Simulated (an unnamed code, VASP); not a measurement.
# AlP in two plane-wave programs

One calculation is typed for both programs; each brings its own data sets. How far apart do they land? The cell is taken from a series of runs on this material, whose earlier steps may have relaxed, scaled, displaced or heated it; both programs get it as it stands.

Method: plane waves, with VASP 6.6.1 beside it; LDA, in the unnamed code.

### Step 1. Set-up

It takes space group R3m (No. 160, trigonal). The conventional cell has a = 3.765 Å, b = 3.765 Å, c = 9.522 Å, α = 90.00°, β = 90.00°, γ = 120.00°. Al has 4 P at 2.33 to 2.35 Å nearest. Nearest to P lie 4 Al at 2.33 to 2.35 Å. Farther neighbours are not listed.

Coordinates:

```cif
data_structure
_symmetry_space_group_name_H-M 'R3m:H'
_symmetry_Int_Tables_number 160
_cell_length_a 3.7655
_cell_length_b 3.7655
_cell_length_c 9.5221
_cell_angle_alpha 90.000
_cell_angle_beta 90.000
_cell_angle_gamma 120.000
_cell_volume 116.93
loop_
_atom_site_label
_atom_site_type_symbol
_atom_site_symmetry_multiplicity
_atom_site_Wyckoff_symbol
_atom_site_fract_x
_atom_site_fract_y
_atom_site_fract_z
_atom_site_occupancy
Al1 Al 3 a 0.00000 0.00000 0.00168 1
P1 P 3 a 0.00000 0.00000 0.24832 1
```

### Step 2. VASP: zone-centre phonons, LDA, pair 1

Second derivatives magnify differences that forces hide, and they need a tight electronic threshold.

Lines of VASP's logs that name or quote its potential files are left out.

The input, INCAR:

```
SYSTEM = AlP
PREC = Accurate
ENCUT = 500
EDIFF = 1E-08
NELM = 120
ISMEAR = 0
SIGMA = 0.01
LREAL = .FALSE.
ALGO = Normal
GGA = CA
NBANDS = 10
LORBIT = 11
LWAVE = .FALSE.
LCHARG = .FALSE.
ISIF = 2
IBRION = 8
LEPSILON = .TRUE.
LASPH = .TRUE.
GGA_COMPAT = .FALSE.
EFERMI = MIDGAP
KPAR = 2
```

The input, POSCAR:

```
AlP
1.0
    0.0574549821      2.7200650133      2.7200650133
    2.7200650133      0.0574549821      2.7200650133
    2.7200650133      2.7200650133      0.0574549821
Al P
1 1
Direct
    0.9983173268      0.9983173268      0.9983173268
    0.7516826732      0.7516826732      0.7516826732
```

The input, KPOINTS:

```
Automatic mesh
0
Gamma
12 12 12
0 0 0
```

PAW data sets: Al and P (LDA family, release 64).

Launch:

```console
$ mpirun -np 2 vasp_std
```

Numbers of over 12 decimals in the logs are rounded to 6 here.

Log:

```text
[banner, memory and clock lines left out]
running    2 mpi-ranks, on    1 nodes
 distrk:  each k-point on    1 cores,    2 groups
 distr:  one band on    1 cores,    1 groups

 POSCAR found type information on POSCAR AlP
 POSCAR found :  2 types and       2 ions
 LDA part: xc-table for (Slater(with rela. corr.)+CA(PZ))
 , standard interpolation
 POSCAR, INCAR and KPOINTS ok, starting setup
 FFT: planning ... GRIDC
 FFT: planning ... GRID_SOFT
 FFT: planning ... GRID
 WAVECAR not read
 entering main loop
       N       E                     dE             d eps       ncg     rms          rms(c)
DAV:   1     0.101551158102E+02    0.10155E+02   -0.31218E+03  3812   0.594E+02
DAV:   2    -0.110642968050E+02   -0.21219E+02   -0.20354E+02  5086   0.916E+01
DAV:   3    -0.118415624123E+02   -0.77727E+00   -0.77599E+00  4756   0.178E+01
DAV:   4    -0.118472142857E+02   -0.56519E-02   -0.56512E-02  4672   0.181E+00
DAV:   5    -0.118472730800E+02   -0.58794E-04   -0.58794E-04  4614   0.172E-01    0.484E+00
DAV:   6    -0.114684295778E+02    0.37884E+00   -0.72925E-01  4226   0.340E+00    0.304E+00
DAV:   7    -0.113979495299E+02    0.70480E-01   -0.24867E-01  4720   0.212E+00    0.149E+00
DAV:   8    -0.113930594003E+02    0.48901E-02   -0.18509E-02  4074   0.684E-01    0.177E-01
DAV:   9    -0.113928938800E+02    0.16552E-03   -0.12027E-03  4174   0.189E-01    0.543E-02
DAV:  10    -0.113929035113E+02   -0.96312E-05   -0.44600E-05  4396   0.381E-02    0.190E-02
DAV:  11    -0.113929058338E+02   -0.23226E-05   -0.64794E-06  4460   0.146E-02    0.164E-02
DAV:  12    -0.113929055175E+02    0.31636E-06   -0.13329E-06  4154   0.519E-03    0.241E-03
DAV:  13    -0.113929055273E+02   -0.97752E-08   -0.61435E-08  4310   0.156E-03
   1 F= -.11392906E+02 E0= -.11392906E+02  d E =0.000000E+00
 Linear response reoptimize wavefunctions to high precision
DAV:   1    -0.113929055267E+02    0.58560E-09   -0.88467E-09  4492   0.442E-04
DAV:   2    -0.113929055267E+02   -0.27057E-10   -0.28480E-10  2188   0.118E-04
 Linear response G [H, r] |phi>, progress :
  Direction:   1
       N       E                     dE             d eps       ncg     rms
RMM:   1    -0.406545444570E+02   -0.40655E+02   -0.38886E+00  9764   0.433E+01
RMM:   2    -0.298518109525E+02    0.10803E+02   -0.41650E+00  6290   0.121E+01
RMM:   3    -0.298195429861E+02    0.32268E-01   -0.10050E-01  6335   0.205E+00
RMM:   4    -0.298200136260E+02   -0.47064E-03   -0.18726E-04  6615   0.319E-01
RMM:   5    -0.298201841032E+02   -0.17048E-03    0.25218E-04  6598   0.546E-02
RMM:   6    -0.298202130342E+02   -0.28931E-04    0.42120E-05  6847   0.107E-02
RMM:   7    -0.298202169096E+02   -0.38754E-05    0.64754E-06  6770   0.208E-03
RMM:   8    -0.298202175959E+02   -0.68633E-06   -0.81729E-07  6982   0.489E-04
RMM:   9    -0.298202176884E+02   -0.92506E-07    0.38600E-06  5698   0.154E-04
RMM:  10    -0.298202176873E+02    0.11004E-08    0.33030E-06  4530   0.924E-05
RMM:  11    -0.298202176838E+02    0.35344E-08   -0.14390E-06  3504   0.826E-05
RMM:  12    -0.298202176893E+02   -0.55175E-08    0.20494E-06  2910   0.825E-05
RMM:  13    -0.298202176874E+02    0.19039E-08    0.11137E-06  2413   0.820E-05
RMM:  14    -0.298202176827E+02    0.46991E-08    0.13200E-06  2140   0.819E-05
 Linear response G [H, r] |phi>, progress :
  Direction:   2
       N       E                     dE             d eps       ncg     rms
RMM:   1    -0.428683323758E+02   -0.42868E+02   -0.56580E+01  9837   0.419E+01
RMM:   2    -0.331592731884E+02    0.97091E+01   -0.31198E+00  6295   0.113E+01
RMM:   3    -0.331647943663E+02   -0.55212E-02   -0.58330E-02  6379   0.182E+00
RMM:   4    -0.331665438355E+02   -0.17495E-02    0.68835E-04  6655   0.287E-01
RMM:   5    -0.331667487332E+02   -0.20490E-03    0.34887E-04  6648   0.497E-02
RMM:   6    -0.331667845675E+02   -0.35834E-04    0.53565E-05  6882   0.968E-03
RMM:   7    -0.331667892668E+02   -0.46993E-05    0.89755E-06  6844   0.190E-03
RMM:   8    -0.331667900467E+02   -0.77988E-06    0.11791E-06  7063   0.446E-04
RMM:   9    -0.331667902273E+02   -0.18063E-06    0.35034E-07  5675   0.145E-04
RMM:  10    -0.331667902270E+02    0.24140E-09    0.32335E-07  4408   0.903E-05
RMM:  11    -0.331667902288E+02   -0.17262E-08    0.13773E-06  3646   0.833E-05
RMM:  12    -0.331667902282E+02    0.53065E-09    0.30159E-07  3082   0.823E-05
RMM:  13    -0.331667902269E+02    0.13128E-08    0.42720E-07  2549   0.823E-05
 Linear response G [H, r] |phi>, progress :
  Direction:   3
       N       E                     dE             d eps       ncg     rms
RMM:   1    -0.276153055704E+02   -0.27615E+02    0.10656E+02  9606   0.418E+01
RMM:   2    -0.229047452415E+02    0.47106E+01   -0.38097E+00  6276   0.112E+01
RMM:   3    -0.228681353907E+02    0.36610E-01   -0.11189E-01  6339   0.201E+00
RMM:   4    -0.228676791950E+02    0.45620E-03   -0.15877E-03  6651   0.319E-01
RMM:   5    -0.228677441276E+02   -0.64933E-04    0.25643E-05  6607   0.561E-02
[...]
RMM:  10    -0.228677558794E+02    0.21658E-07   -0.29842E-06  4893   0.109E-04
RMM:  11    -0.228677558798E+02   -0.33878E-09   -0.44471E-07  3729   0.975E-05
RMM:  12    -0.228677558793E+02    0.40807E-09   -0.63529E-06  3025   0.968E-05
RMM:  13    -0.228677558800E+02   -0.65057E-09   -0.33044E-06  2421   0.966E-05
[...]
RMM:   5    -0.846377360130E+00   -0.13349E-01   -0.96371E-04 15685   0.190E-01    0.506E-02
RMM:   6    -0.846600386282E+00   -0.22303E-03   -0.24152E-05 16403   0.311E-02    0.295E-02
RMM:   7    -0.847024620752E+00   -0.42423E-03   -0.25755E-06 16278   0.914E-03    0.237E-03
RMM:   8    -0.847069637190E+00   -0.45016E-04   -0.94375E-08 17003   0.207E-03    0.491E-04
RMM:   9    -0.847069567359E+00    0.69831E-07   -0.57102E-09 16833   0.659E-04    0.223E-04
RMM:  10    -0.847071793151E+00   -0.22258E-05   -0.43217E-08 16782   0.223E-04    0.276E-05
RMM:  11    -0.847071498460E+00    0.29469E-06   -0.11149E-08 11702   0.427E-05    0.264E-05
RMM:  12    -0.847071484697E+00    0.13762E-07    0.70166E-09  6646   0.372E-05    0.156E-06
 change of polarisation eV/A/(eV/A) component  1 :     1.583     0.277    -0.251
 dielectric tensor                  component  1 :     8.352     1.285    -1.167
 Linear response to external field, progress :
  Direction:   2
       N       E                     dE             d eps       ncg     rms          rms(c)
RMM:   1    -0.848831757830E+00   -0.84883E+00   -0.34808E+00 22081   0.328E+00
RMM:   2    -0.878086336317E+00   -0.29255E-01   -0.12916E-02 15712   0.660E-01    0.143E+00
RMM:   3    -0.818901915778E+00    0.59184E-01   -0.41848E-02 15544   0.896E-01    0.730E-01
RMM:   4    -0.833028817863E+00   -0.14127E-01   -0.24938E-02 15814   0.723E-01    0.199E-01
RMM:   5    -0.846378136130E+00   -0.13349E-01   -0.96535E-04 15689   0.190E-01    0.506E-02
RMM:   6    -0.846599785382E+00   -0.22165E-03   -0.24048E-05 16408   0.311E-02    0.296E-02
RMM:   7    -0.847024145111E+00   -0.42436E-03   -0.24321E-06 16277   0.916E-03    0.235E-03
RMM:   8    -0.847069074990E+00   -0.44930E-04   -0.17160E-07 16999   0.208E-03    0.491E-04
RMM:   9    -0.847069011803E+00    0.63187E-07   -0.15418E-08 16861   0.656E-04    0.224E-04
RMM:  10    -0.847071233541E+00   -0.22217E-05    0.12129E-08 16733   0.222E-04    0.280E-05
RMM:  11    -0.847070940441E+00    0.29310E-06   -0.32478E-08 11780   0.427E-05    0.267E-05
RMM:  12    -0.847070927682E+00    0.12759E-07   -0.36894E-08  6658   0.368E-05    0.159E-06
 change of polarisation eV/A/(eV/A) component  2 :     0.144     1.583    -0.119
 dielectric tensor                  component  2 :     0.668     8.352    -0.551
 Linear response to external field, progress :
  Direction:   3
       N       E                     dE             d eps       ncg     rms          rms(c)
RMM:   1    -0.848744095016E+00   -0.84874E+00   -0.34799E+00 22078   0.328E+00
RMM:   2    -0.878086131602E+00   -0.29342E-01   -0.12927E-02 15716   0.660E-01    0.143E+00
RMM:   3    -0.818901321357E+00    0.59185E-01   -0.41848E-02 15547   0.896E-01    0.730E-01
RMM:   4    -0.833028755736E+00   -0.14127E-01   -0.24935E-02 15803   0.723E-01    0.199E-01
RMM:   5    -0.846377397395E+00   -0.13349E-01   -0.96375E-04 15688   0.190E-01    0.506E-02
RMM:   6    -0.846600097284E+00   -0.22270E-03   -0.24414E-05 16405   0.311E-02    0.295E-02
RMM:   7    -0.847024342504E+00   -0.42425E-03   -0.27198E-06 16262   0.915E-03    0.236E-03
RMM:   8    -0.847069326113E+00   -0.44984E-04   -0.86337E-08 17005   0.208E-03    0.491E-04
RMM:   9    -0.847069254071E+00    0.72041E-07   -0.12960E-09 16807   0.658E-04    0.223E-04
RMM:  10    -0.847071480023E+00   -0.22260E-05   -0.82624E-09 16780   0.223E-04    0.277E-05
RMM:  11    -0.847071185747E+00    0.29428E-06    0.17918E-08 11756   0.427E-05    0.265E-05
RMM:  12    -0.847071172130E+00    0.13616E-07    0.80566E-08  6671   0.371E-05    0.156E-06
 change of polarisation eV/A/(eV/A) component  3 :     0.275    -0.250     1.583
 dielectric tensor                  component  3 :     1.278    -1.160     8.352
 Linear response DOF=           2
 Linear response progress:
  Degree of freedom:   1/  2
       N       E                     dE             d eps       ncg     rms          rms(c)
RMM:   1    -0.718569782365E-02   -0.71857E-02   -0.11705E-03 23004   0.576E-01
RMM:   2    -0.599662091429E-02    0.11891E-02   -0.44193E-04 14799   0.135E-01    0.707E-02
RMM:   3    -0.593537015055E-02    0.61251E-04   -0.25437E-05 15720   0.306E-02    0.414E-02
RMM:   4    -0.594076813612E-02   -0.53980E-05   -0.20176E-05 15261   0.280E-02    0.669E-03
RMM:   5    -0.593301890215E-02    0.77492E-05   -0.18309E-06 16023   0.648E-03    0.989E-04
RMM:   6    -0.593120001085E-02    0.18189E-05    0.14798E-07 16216   0.110E-03    0.406E-04
RMM:   7    -0.592964079124E-02    0.15592E-05    0.18734E-07 16230   0.393E-04    0.819E-05
RMM:   8    -0.592965636489E-02   -0.15574E-07    0.27171E-10 16491   0.714E-05    0.309E-05
RMM:   9    -0.592964147060E-02    0.14894E-07    0.63061E-09 16792   0.219E-05    0.353E-06
RMM:  10    -0.592963993281E-02    0.15378E-08   -0.15921E-09 16951   0.474E-06    0.130E-06
 first order change of Fermi-energy  -0.99124E+00
 force on displaced ion       1 direction 1 : -11.008   0.070   0.070
 Born effective charge ion    1 direction 1 :   2.197   0.029   0.029
 Linear response progress:
  Degree of freedom:   2/  2
       N       E                     dE             d eps       ncg     rms          rms(c)
RMM:   1    -0.502730084472E-01   -0.50273E-01    0.38309E-02 22413   0.148E+00
RMM:   2    -0.490920008220E-01    0.11810E-02   -0.90294E-04 14734   0.215E-01    0.118E-01
RMM:   3    -0.493721643672E-01   -0.28016E-03   -0.13660E-04 15330   0.604E-02    0.622E-02
RMM:   4    -0.498447246755E-01   -0.47256E-03   -0.94924E-05 15335   0.457E-02    0.147E-02
RMM:   5    -0.498433652748E-01    0.13594E-05   -0.41758E-06 15958   0.139E-02    0.618E-03
RMM:   6    -0.498443508293E-01   -0.98555E-06    0.92517E-08 16417   0.186E-03    0.539E-03
RMM:   7    -0.498478748587E-01   -0.35240E-05    0.12597E-07 16115   0.104E-03    0.891E-04
RMM:   8    -0.498472827316E-01    0.59213E-06    0.40977E-08 16580   0.190E-04    0.192E-04
RMM:   9    -0.498471588956E-01    0.12384E-06   -0.69942E-09 16610   0.448E-05    0.295E-05
RMM:  10    -0.498471782854E-01   -0.19390E-07   -0.85448E-09 17090   0.105E-05    0.138E-05
RMM:  11    -0.498471438634E-01    0.34422E-07   -0.84043E-09 16339   0.127E-05    0.492E-06
RMM:  12    -0.498471527950E-01   -0.89316E-08   -0.35781E-08 16072   0.500E-06    0.132E-06
 first order change of Fermi-energy   0.99162E+00
 force on displaced ion       2 direction 1 : -11.008   0.070   0.070
 Born effective charge ion    2 direction 1 :  -2.199  -0.028  -0.028
 Born effective charges drift removed
 Linear response finished
```

From OUTCAR (step 2):

```text
ion  position               nearest neighbor table
   1  0.998  0.998  0.998-   2 2.33   2 2.33   2 2.33   2 2.35
   2  0.752  0.752  0.752-   1 2.33   1 2.33   1 2.33   1 2.35

  LATTYP: Found a trigonal (rhomboedric) cell.
 ALAT       =     3.8471818813
 COS(alpha) =     0.5210064225

 Subroutine GETGRP returns: Found  6 space group operations
 (whereof  6 operations were pure point group operations)

The static configuration has the point symmetry C_3v.

 Found    189 irreducible k-points:

   k-points           NKPTS =    189   k-points in BZ     NKDIM =    189   number of bands    NBANDS=     10

   dimension x,y,z NGX =    28 NGY =   28 NGZ =   28
   dimension x,y,z NGXF=    56 NGYF=   56 NGZF=   56

   ENCUT  =  500.0 eV  36.75 Ry    6.06 a.u.   7.01  7.01  7.01*2*pi/ulx,y,z

   NELECT =       8.0000    total number of electrons

 k-points in reciprocal lattice and weights: Automatic mesh
   0.00000000  0.00000000  0.00000000       0.001
   0.08333333 -0.00000000 -0.00000000       0.003
   0.16666667  0.00000000  0.00000000       0.003
   0.25000000  0.00000000 -0.00000000       0.003
   0.33333333  0.00000000  0.00000000       0.003
   0.41666667  0.00000000  0.00000000       0.003
   0.50000000  0.00000000 -0.00000000       0.002
   0.08333333  0.08333333 -0.00000000       0.003
   0.16666667  0.08333333 -0.00000000       0.007
[...]
-0.41666667  0.50000000  0.41666667       0.003
   0.50000000  0.50000000  0.50000000       0.001

 average (electrostatic) potential at core
       1 -72.7952       2 -83.3284

  Total        0.6744667      0.6744667      0.6744667     -0.3314216     -0.3314216     -0.3314216
  in kB       27.7257944     27.7257944     27.7257944    -13.6239902    -13.6239902    -13.6239902
  external PRESSURE =      27.7257944 kB  Pullay stress =       0.0000000 kB

  energy-cutoff  :      500.00
  volume of cell :       38.98
      direct lattice vectors                 reciprocal lattice vectors
     0.057454982  2.720065013  2.720065013    -0.189748205  0.185823128  0.185823128
     2.720065013  0.057454982  2.720065013     0.185823128 -0.189748205  0.185823128
     2.720065013  2.720065013  0.057454982     0.185823128  0.185823128 -0.189748205

 POSITION                                       TOTAL-FORCE (eV/Angst)
 -----------------------------------------------------------------------------------
      5.48833      5.48833      5.48833        -0.001054     -0.001054     -0.001054
      4.13244      4.13244      4.13244         0.001054      0.001054      0.001054
 -----------------------------------------------------------------------------------
    total drift:                               -0.000040     -0.000040     -0.000040

 MACROSCOPIC STATIC DIELECTRIC TENSOR (including local field effects in DFT)
 ------------------------------------------------------
           8.351510     0.058899     0.058899
           0.058899     8.351510     0.058899
           0.058899     0.058899     8.351510
 ------------------------------------------------------

 PIEZOELECTRIC TENSOR (including local field effects)  for field in x, y, z        (C/m^2)
          XX          YY          ZZ          XY          YZ          ZX
  --------------------------------------------------------------------------------
  x    -0.02498     0.02319     0.02319     0.00608     0.67677     0.00608
  y     0.02319    -0.02498     0.02319     0.00608     0.00608     0.67677
  z     0.02319     0.02319    -0.02498     0.67677     0.00608     0.00608

 BORN EFFECTIVE CHARGES (including local field effects) (in |e|, cummulative output)
 ---------------------------------------------------------------------------------
 ion    1
    1     2.19799     0.02861     0.02861
    2     0.02861     2.19799     0.02861
    3     0.02861     0.02861     2.19799
 ion    2
    1    -2.19799    -0.02861    -0.02861
    2    -0.02861    -2.19799    -0.02861
    3    -0.02861    -0.02861    -2.19799

 Eigenvectors and eigenvalues of the dynamical matrix
 ----------------------------------------------------

   1 f  =   13.702420 THz    86.094843 2PiTHz  457.063527 cm-1    56.668630 meV
             X         Y         Z           dx          dy          dz
      5.488334  5.488334  5.488334    -0.596137    0.271750    0.324387
      4.132439  4.132439  4.132439     0.556381   -0.253627   -0.302754

   2 f  =   13.702420 THz    86.094843 2PiTHz  457.063527 cm-1    56.668630 meV
             X         Y         Z           dx          dy          dz
      5.488334  5.488334  5.488334     0.030390   -0.531465    0.501074
      4.132439  4.132439  4.132439    -0.028363    0.496022   -0.467658

   3 f  =   13.571567 THz    85.272672 2PiTHz  452.698756 cm-1    56.127467 meV
             X         Y         Z           dx          dy          dz
      5.488334  5.488334  5.488334    -0.422080   -0.422080   -0.422080
      4.132439  4.132439  4.132439     0.393931    0.393931    0.393931

   4 f/i=    0.000062 THz     0.000392 2PiTHz    0.002083 cm-1     0.000258 meV
             X         Y         Z           dx          dy          dz
      5.488334  5.488334  5.488334    -0.212142    0.552196   -0.340032
      4.132439  4.132439  4.132439    -0.227301    0.591652   -0.364329

   5 f/i=    0.000062 THz     0.000392 2PiTHz    0.002083 cm-1     0.000258 meV
             X         Y         Z           dx          dy          dz
      5.488334  5.488334  5.488334     0.515123   -0.073842   -0.441296
      4.132439  4.132439  4.132439     0.551931   -0.079118   -0.472828

   6 f/i=    0.000074 THz     0.000468 2PiTHz    0.002485 cm-1     0.000308 meV
             X         Y         Z           dx          dy          dz
      5.488334  5.488334  5.488334     0.393941    0.393921    0.393932
      4.132439  4.132439  4.132439     0.422091    0.422069    0.422081

 MACROSCOPIC STATIC DIELECTRIC TENSOR IONIC CONTRIBUTION
 ------------------------------------------------------
           2.039209     0.066820     0.066820
           0.066820     2.039209     0.066820
           0.066820     0.066820     2.039209
 ------------------------------------------------------

 ELASTIC MODULI CONTR FROM IONIC RELAXATION (kBar)
 Direction    XX          YY          ZZ          XY          YZ          ZX
 --------------------------------------------------------------------------------
 XX          -3.7742     -2.8893     -2.8893     11.2701     29.8899     11.8201
 YY          -2.8893     -3.7742     -2.8893     11.8201     11.2701     29.8899
 ZZ          -2.8893     -2.8893     -3.7742     29.8899     11.8201     11.2701
 XY          11.2701     11.8201     29.8899   -351.6502     28.9083     28.9083
 YZ          29.8899     11.2701     11.8201     28.9083   -351.6502     28.9083
 ZX          11.8201     29.8899     11.2701     28.9083     28.9083   -351.6502
 --------------------------------------------------------------------------------

 PIEZOELECTRIC TENSOR IONIC CONTR  for field in x, y, z        (C/m^2)
          XX          YY          ZZ          XY          YZ          ZX
  --------------------------------------------------------------------------------
  x     0.07140     0.03208     0.03208     0.03325    -0.79392     0.00881
  y     0.03208     0.07140     0.03208     0.00881     0.03325    -0.79392
  z     0.03208     0.03208     0.07140    -0.79392     0.00881     0.03325
```

(Part 1 of 2 ends here.)

[Lines on the potential files, build, host, timing and source positions are cut from VASP's logs without a mark.]

[Logs are printed without paths, hosts, clocks, repeated set-up lines and the standing remarks that a program may print on its own settings, such as how far it seeks lower states.]

[Hosts, paths, dates, database ids (printed as entryN), source tags and the programs' standing remarks are cut or masked in the printed files.]

[VASP runs that did not converge can be left out without a line of their own.]
